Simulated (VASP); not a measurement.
# Rb3YP2O8 (P-3m1) in VASP: electric field gradients with r2SCAN

Aim: the electric field gradients of Rb3YP2O8 with r2SCAN.

Everything below comes from runs of VASP 6.6.1. Logs are shortened: lines on timing, memory, paths and dates and some standing lists are left out, and cuts for length are marked.

## (1) The cell of the first run

The structure is trigonal, space group P-3m1 (No. 164). The conventional cell has a = 5.698 Å, b = 5.698 Å, c = 8.044 Å, α = 90.00°, β = 90.00°, γ = 120.00°. Within 3.6 Å of Rb (site symmetry 3m) lie 13 O at 2.71 to 3.60 Å and 3 P at 3.29 Å. Rb (site symmetry -3m) has 12 O at 3.29 to 3.36 Å and 6 Rb at 3.86 Å and 6 P at 3.95 Å and 2 Y at 4.02 Å within 4.3 Å. Y (site symmetry -3m) has 6 O at 2.24 Å within 3.0 Å. P (site symmetry 3m) has 4 O at 1.51 to 1.55 Å within 2.0 Å. O (site symmetry 3m) has 1 P at 1.51 Å within 2.0 Å. O (site symmetry m) has 1 P at 1.55 Å within 2.1 Å.

## (2) Electric field gradients, r2SCAN

POSCAR

```
Rb3YP2O8
1.0
    5.6977760506      0.0000000000      0.0000000000
   -2.8488880253      4.9344188049      0.0000000000
    0.0000000000      0.0000000000      8.0443078900
Rb Y P O
3 1 2 8
Direct
    0.3333333333      0.6666666667      0.7484267400
    0.6666666667      0.3333333333      0.2515732600
    0.0000000000      0.0000000000      0.0000000000
    0.0000000000      0.0000000000      0.5000000000
    0.3333333333      0.6666666667      0.2727107400
    0.6666666667      0.3333333333      0.7272892600
    0.3333333333      0.6666666667      0.0849623200
    0.6666666667      0.3333333333      0.9150376800
    0.1859840000      0.8140160000      0.3396733900
    0.8140160000      0.1859840000      0.6603266100
    0.1859840000      0.3719680000      0.3396733900
    0.8140160000      0.6280320000      0.6603266100
    0.6280320000      0.8140160000      0.3396733900
    0.3719680000      0.1859840000      0.6603266100
```

INCAR.step1

```
PREC = Accurate ; ENCUT = 520
ISMEAR = -1 ; SIGMA = 0.02
LREAL = False ; LASPH = True
NELM = 100 ; NBANDS = 61
GGA = PE ; ALGO = Normal
EDIFF = 1E-4 ; LWAVE = True
LCHARG = False
```

INCAR.step2

```
PREC = Accurate ; ENCUT = 520
EDIFF = 1E-8 ; ISMEAR = -1
SIGMA = 0.02 ; LREAL = False
LASPH = True ; NELM = 100
ALGO = Normal ; ISIF = 2
LWAVE = False ; LCHARG = False
METAGGA = R2SCAN ; LMIXTAU = True
LEFG = True ; NBANDS = 61
ISTART = 1
```

KPOINTS

```
Automatic mesh
0
Gamma
  4 4 3
```

Potentials or basis: VASP PAW PBE potentials, release 64 (Rb_sv, Y_sv, P, O).

Run with:

```bash
cat potpaw_PBE.64/Rb_sv/POTCAR potpaw_PBE.64/Y_sv/POTCAR potpaw_PBE.64/P/POTCAR potpaw_PBE.64/O/POTCAR > POTCAR
cp INCAR.step1 INCAR
mpirun -np 1 vasp_std > vasp.out
cp INCAR.step2 INCAR
mpirun -np 1 vasp_std > vasp.out
```

OUTCAR:

```text
PREC = Accurate
   ENCUT = 520
   EDIFF = 1E-8
   ISMEAR = -1
   LREAL = False
   LASPH = True
   NELM = 100
   ISIF = 2
   METAGGA = R2SCAN
   ISTART = 1

 ion  position               nearest neighbor table
   1  0.333  0.667  0.748-   7 2.71  12 2.94  14 2.94  10 2.94  10 2.94  12 2.94  14 2.94   6 3.29
                             6 3.29   6 3.29   8 3.55   8 3.55   8 3.55   9 3.60  13 3.60  11 3.60
   2  0.667  0.333  0.252-   8 2.71  11 2.94  13 2.94   9 2.94   9 2.94  11 2.94  13 2.94   5 3.29
                             5 3.29   5 3.29   7 3.55   7 3.55   7 3.55  10 3.60  14 3.60  12 3.60
   3  0.000  0.000  0.000-   9 3.29  10 3.29  13 3.29  14 3.29  11 3.29  12 3.29   7 3.36   8 3.36
                             8 3.36   7 3.36   8 3.36   7 3.36   1 3.86   2 3.86   1 3.86   2 3.86
   4  0.000  0.000  0.500-   9 2.24  10 2.24  13 2.24  14 2.24  11 2.24  12 2.24   1 3.85   2 3.85
                             2 3.85   1 3.85   2 3.85   1 3.85   3 4.02   3 4.02
   5  0.333  0.667  0.273-   7 1.51   9 1.55  13 1.55  11 1.55   2 3.29   2 3.29   2 3.29   1 3.83
                             3 3.95   3 3.95   3 3.95   1 4.22
   6  0.667  0.333  0.727-   8 1.51  10 1.55  14 1.55  12 1.55   1 3.29   1 3.29   1 3.29   2 3.83
                             3 3.95   3 3.95   3 3.95   2 4.22
   7  0.333  0.667  0.085-   5 1.51   1 2.71   3 3.36   3 3.36   3 3.36   2 3.55   2 3.55   2 3.55

   8  0.667  0.333  0.915-   6 1.51   2 2.71   3 3.36   3 3.36   3 3.36   1 3.55   1 3.55   1 3.55

   9  0.186  0.814  0.340-   5 1.55   4 2.24   2 2.94   2 2.94   3 3.29   1 3.60
  10  0.814  0.186  0.660-   6 1.55   4 2.24   1 2.94   1 2.94   3 3.29   2 3.60
  11  0.186  0.372  0.340-   5 1.55   4 2.24   2 2.94   2 2.94   3 3.29   1 3.60
  12  0.814  0.628  0.660-   6 1.55   4 2.24   1 2.94   1 2.94   3 3.29   2 3.60
  13  0.628  0.814  0.340-   5 1.55   4 2.24   2 2.94   2 2.94   3 3.29   1 3.60
  14  0.372  0.186  0.660-   6 1.55   4 2.24   1 2.94   1 2.94   3 3.29   2 3.60

  LATTYP: Found a hexagonal cell.
 ALAT       =     5.6977760506
 C/A-ratio  =     1.4118329360

  Lattice vectors:

 A1 = (   5.6977760506,   0.0000000000,   0.0000000000)
 A2 = (  -2.8488880253,   4.9344188049,   0.0000000000)
 A3 = (   0.0000000000,   0.0000000000,   8.0443078900)

Analysis of symmetry for initial positions (statically):
=====================================================================
 Subroutine PRICEL returns:
 Original cell was already a primitive cell.

 Routine SETGRP: Setting up the symmetry group for a
 hexagonal supercell.

 Subroutine GETGRP returns: Found 12 space group operations
 (whereof 12 operations were pure point group operations)
 out of a pool of 24 trial point group operations.

The static configuration has the point symmetry D_3d.

Analysis of symmetry for dynamics (positions and initial velocities):
=====================================================================
 Subroutine PRICEL returns:
 Original cell was already a primitive cell.

 Routine SETGRP: Setting up the symmetry group for a
 hexagonal supercell.

 Subroutine GETGRP returns: Found 12 space group operations
 (whereof 12 operations were pure point group operations)
 out of a pool of 24 trial point group operations.

The dynamic configuration has the point symmetry D_3d.

 Subroutine INISYM returns: Found 12 space group operations
 (whereof 12 operations are pure point group operations),
 and found     1 'primitive' translations

----------------------------------------------------------------------------------------

                                     Primitive cell

  volume of cell :     226.1674

  direct lattice vectors                    reciprocal lattice vectors
     5.697776051  0.000000000  0.000000000     0.175507073  0.101329056  0.000000000
    -2.848888025  4.934418805  0.000000000     0.000000000  0.202658112  0.000000000
     0.000000000  0.000000000  8.044307890     0.000000000  0.000000000  0.124311502

  length of vectors
     5.697776051  5.697776051  8.044307890     0.202658112  0.202658112  0.124311502

  position of ions in fractional coordinates (direct lattice)
     0.333333333  0.666666667  0.748426740
     0.666666667  0.333333333  0.251573260
     0.000000000  0.000000000  0.000000000
     0.000000000  0.000000000  0.500000000
     0.333333333  0.666666667  0.272710740
     0.666666667  0.333333333  0.727289260
     0.333333333  0.666666667  0.084962320
     0.666666667  0.333333333  0.915037680
     0.185984000  0.814016000  0.339673390
     0.814016000  0.185984000  0.660326610
     0.185984000  0.371968000  0.339673390
     0.814016000  0.628032000  0.660326610
     0.628032000  0.814016000  0.339673390
     0.371968000  0.185984000  0.660326610

[... 88 lines left out ...]
   EFERMI_NEDOS =   21; number of points for ismear=-14 and -15
   IALGO  =     38    algorithm
   IMIX   =      4    mixing-type and parameters
     AMIX     =   0.40;   BMIX     =  1.00
     AMIX_MAG =   1.60;   BMIX_MAG =  1.00
  volume/ion in A,a.u.               =      16.15       109.02
  Fermi-wavevector in a.u.,A,eV,Ry     =   1.230331  2.324988 20.595327  1.513714
  Thomas-Fermi vector in A             =   2.365183
   LORBIT       =      0    0 simple, 1 ext, 2 COOP (PROOUT), +10 PAW based schemes
   METAGGA = R2SCAN    functional components
   LHFCALC =     F    Hartree Fock is set to
   AEXX    =    0.0000 exact exchange contribution
   IVDW    =     0    specifies the selected vdW correction
   LEPSILON=     F    determine dielectric tensor
   LRPA    =     F    only Hartree local field effects (RPA)
 non-spin polarized calculation
  energy-cutoff  :      520.00
  volume of cell :      226.17
 maximum number of plane-waves:      6120
   NGX = 21   NGY = 21   NGZ = 29

 number of electron      95.9999992 magnetization

 Free energy of the ion-electron system (eV)
  ---------------------------------------------------
  ext. energy  EPLUGINS =         0.00000000
  ---------------------------------------------------
  free energy    TOTEN  =      -167.27349849 eV

  energy without entropy =     -167.27349849  energy(sigma->0) =     -167.27349849

 E-fermi :   0.9495     XC(G=0):  -9.8189

 val. band max:        0.4696410557   @ k =   0.0000   0.2500   0.3333
 cond. band min:       6.0748974565   @ k =   0.0000   0.0000   0.0000
 fundamental gap:      5.6052564009
 Fermi energy:         0.9495349651

 k-point     1 :       0.0000    0.0000    0.0000
  band No.  band energies     occupation
      1     -40.8941      2.00000
      2     -25.3652      2.00000
      3     -24.6938      2.00000
      4     -24.6870      2.00000
      5     -21.1769      2.00000
      6     -20.6845      2.00000
[... 556 lines left out ...]
     59       9.6380      0.00000
     60       9.9171      0.00000
 [bands above 60 left out]

------------------------ aborting loop because EDIFF is reached ----------------------------------------

  FORCE on cell =-STRESS in cart. coord.  units (eV):
  Direction    XX          YY          ZZ          XY          YZ          ZX
  --------------------------------------------------------------------------------------
  -------------------------------------------------------------------------------------
  Total        0.3057890      0.3057890      0.2691698      0.0000000      0.0000000      0.0000000
  in kB        2.1662192      2.1662192      1.9068077      0.0000000      0.0000000      0.0000000
  external PRESSURE =       2.0797487 kB  Pullay stress =       0.0000000 kB

 VOLUME and BASIS-vectors are now :
 -----------------------------------------------------------------------------
  energy-cutoff  :      520.00
  volume of cell :      226.17
      direct lattice vectors                 reciprocal lattice vectors
     5.697776051  0.000000000  0.000000000     0.175507073  0.101329056  0.000000000
    -2.848888025  4.934418805  0.000000000     0.000000000  0.202658112  0.000000000
     0.000000000  0.000000000  8.044307890     0.000000000  0.000000000  0.124311502

 POSITION                                       TOTAL-FORCE (eV/Angst)
 -----------------------------------------------------------------------------------
     -0.00000      3.28961      6.02058         0.000000     -0.000000      0.006417
      2.84889      1.64481      2.02373         0.000000     -0.000000     -0.006417
      0.00000      0.00000      0.00000         0.000000     -0.000000      0.000000
      0.00000      0.00000      4.02215         0.000000     -0.000000      0.000000
     -0.00000      3.28961      2.19377         0.000000     -0.000000     -0.008355
      2.84889      1.64481      5.85054         0.000000     -0.000000      0.008355
     -0.00000      3.28961      0.68346         0.000000     -0.000000     -0.017800
      2.84889      1.64481      7.36084         0.000000     -0.000000      0.017800
     -1.25935      4.01670      2.73244        -0.031310      0.018077      0.019782
      4.10823      0.91772      5.31187         0.031310     -0.018077     -0.019782
     -0.00000      1.83545      2.73244         0.000000     -0.036154      0.019782
      2.84889      3.09897      5.31187        -0.000000      0.036154     -0.019782
      1.25935      4.01670      2.73244         0.031310      0.018077      0.019782
      1.58954      0.91772      5.31187        -0.031310     -0.018077     -0.019782
 -----------------------------------------------------------------------------------
    total drift:                               -0.000000      0.000000     -0.000000

  FREE ENERGIE OF THE ION-ELECTRON SYSTEM (eV)
  ---------------------------------------------------
  free  energy   TOTEN  =      -167.2734984919 eV

  energy  without entropy=     -167.2734984919  energy(sigma->0) =     -167.27349849

 Electric field gradients (V/A^2)
---------------------------------------------------------------------
 ion       V_xx      V_yy      V_zz      V_xy      V_xz      V_yz
---------------------------------------------------------------------
   1      -2.077    -2.077     4.153     0.000     0.000    -0.000
   2      -2.077    -2.077     4.153     0.000     0.000    -0.000
   3      -0.835    -0.835     1.670     0.000     0.000    -0.000
   4     -12.396   -12.397    24.793    -0.000    -0.000     0.000
   5      13.769    13.769   -27.539     0.000    -0.000     0.000
   6      13.769    13.769   -27.539     0.000    -0.000     0.000
   7     -35.508   -35.514    71.021    -0.005     0.000    -0.000
   8     -35.508   -35.514    71.021    -0.005     0.000    -0.000
   9      42.620   -13.830   -28.791   -48.887   -33.769    19.497
  10      42.620   -13.830   -28.791   -48.887   -33.769    19.497
  11     -42.055    70.845   -28.790    -0.001    -0.000   -38.993
  12     -42.055    70.845   -28.790    -0.001    -0.000   -38.993
  13      42.620   -13.831   -28.790    48.886    33.769    19.497
  14      42.620   -13.831   -28.790    48.886    33.769    19.497
---------------------------------------------------------------------

 Electric field gradients after diagonalization (V/A^2)
 (convention: |V_zz| > |V_xx| > |V_yy|)
----------------------------------------------------------------------
 ion       V_xx      V_yy      V_zz     asymmetry (V_yy - V_xx)/ V_zz
----------------------------------------------------------------------
   1      -2.077    -2.077     4.153       0.000
   2      -2.077    -2.077     4.153       0.000
   3      -0.835    -0.835     1.670       0.000
   4     -12.397   -12.396    24.793       0.000
   5      13.769    13.769   -27.539       0.000
   6      13.769    13.769   -27.539       0.000
   7     -35.516   -35.505    71.021       0.000
   8     -35.516   -35.505    71.021       0.000
   9     -42.237   -42.055    84.291       0.002
  10     -42.237   -42.055    84.291       0.002
  11     -42.236   -42.055    84.291       0.002
  12     -42.236   -42.055    84.291       0.002
  13     -42.236   -42.055    84.291       0.002
  14     -42.236   -42.055    84.291       0.002
----------------------------------------------------------------------

           NMR quadrupolar parameters

 Cq : quadrupolar parameter    Cq=e*Q*V_zz/h
 eta: asymmetry parameters     (V_yy - V_xx)/ V_zz
 Q  : nuclear electric quadrupole moment in mb (millibarn)
----------------------------------------------------------------------
 ion       Cq(MHz)       eta       Q (mb)
----------------------------------------------------------------------
   1       0.010       0.000       1.000
   2       0.010       0.000       1.000
   3       0.004       0.000       1.000
   4       0.060       0.000       1.000
   5      -0.067       0.000       1.000
   6      -0.067       0.000       1.000
   7       0.172       0.000       1.000
   8       0.172       0.000       1.000
   9       0.204       0.002       1.000
  10       0.204       0.002       1.000
  11       0.204       0.002       1.000
  12       0.204       0.002       1.000
  13       0.204       0.002       1.000
  14       0.204       0.002       1.000
----------------------------------------------------------------------
```

Wall time 9.8 min (1 thread of Intel Xeon Platinum 8488C (Sapphire Rapids), shared host); peak memory 0.43 GiB.

Results:

```
Free energy                             : -167.2735 eV
Pressure                                : 0.2 GPa
Largest force                           : 0.041 eV/Å
Band gap on the k mesh                  : 5.61 eV (least direct gap 5.75 eV)
Largest electric field gradient by atom : Rb +4.2, +1.7 (each value once); Y +24.8; P -27.5; O +71.0, +84.3 (each value once) V/Å²
```

Forces in eV/Å, atoms in the order of the input:
```
Rb   0.000  0.000  0.006
Rb   0.000  0.000 -0.006
Rb   0.000  0.000  0.000
Y    0.000  0.000  0.000
P    0.000  0.000 -0.008
P    0.000  0.000  0.008
O    0.000  0.000 -0.018
O    0.000  0.000  0.018
O   -0.031  0.018  0.020
O    0.031 -0.018 -0.020
O    0.000 -0.036  0.020
O    0.000  0.036 -0.020
O    0.031  0.018  0.020
O   -0.031 -0.018 -0.020
```

Levels at points of the mesh, in eV from the valence-band top:
| k point | band 46 | band 47 | band 48 | band 49 | band 50 | band 51 |
| --- | --- | --- | --- | --- | --- | --- |
| (0.00, 0.00, 0.00) | -0.22 | -0.14 | -0.14 | 5.61 | 5.97 | 6.33 |
| (0.50, 0.00, 0.00) | -0.33 | -0.13 | -0.03 | 6.35 | 6.75 | 6.99 |

Electric field gradients, principal values (V/Å²):
| atom | least | middle | greatest (by size) |
| --- | --- | --- | --- |
| 1 Rb | -2.077 | -2.077 | 4.153 |
| 2 Rb | -2.077 | -2.077 | 4.153 |
| 3 Rb | -0.835 | -0.835 | 1.670 |
| 4 Y | -12.396 | -12.397 | 24.793 |
| 5 P | 13.769 | 13.769 | -27.539 |
| 6 P | 13.769 | 13.769 | -27.539 |
| 7 O | -35.505 | -35.516 | 71.021 |
| 8 O | -35.505 | -35.516 | 71.021 |
| 9 O | -42.055 | -42.237 | 84.291 |
| 10 O | -42.055 | -42.237 | 84.291 |
| 11 O | -42.055 | -42.236 | 84.291 |
| 12 O | -42.055 | -42.236 | 84.291 |
| 13 O | -42.055 | -42.236 | 84.291 |
| 14 O | -42.055 | -42.236 | 84.291 |

Caveat: without QUAD_EFG the Cq values of the log hold for a quadrupole moment of 1 mb, not for the nuclei; the PAW data sets were made with another functional, which shifts forces and pressure a little. A k mesh can miss the band edges.
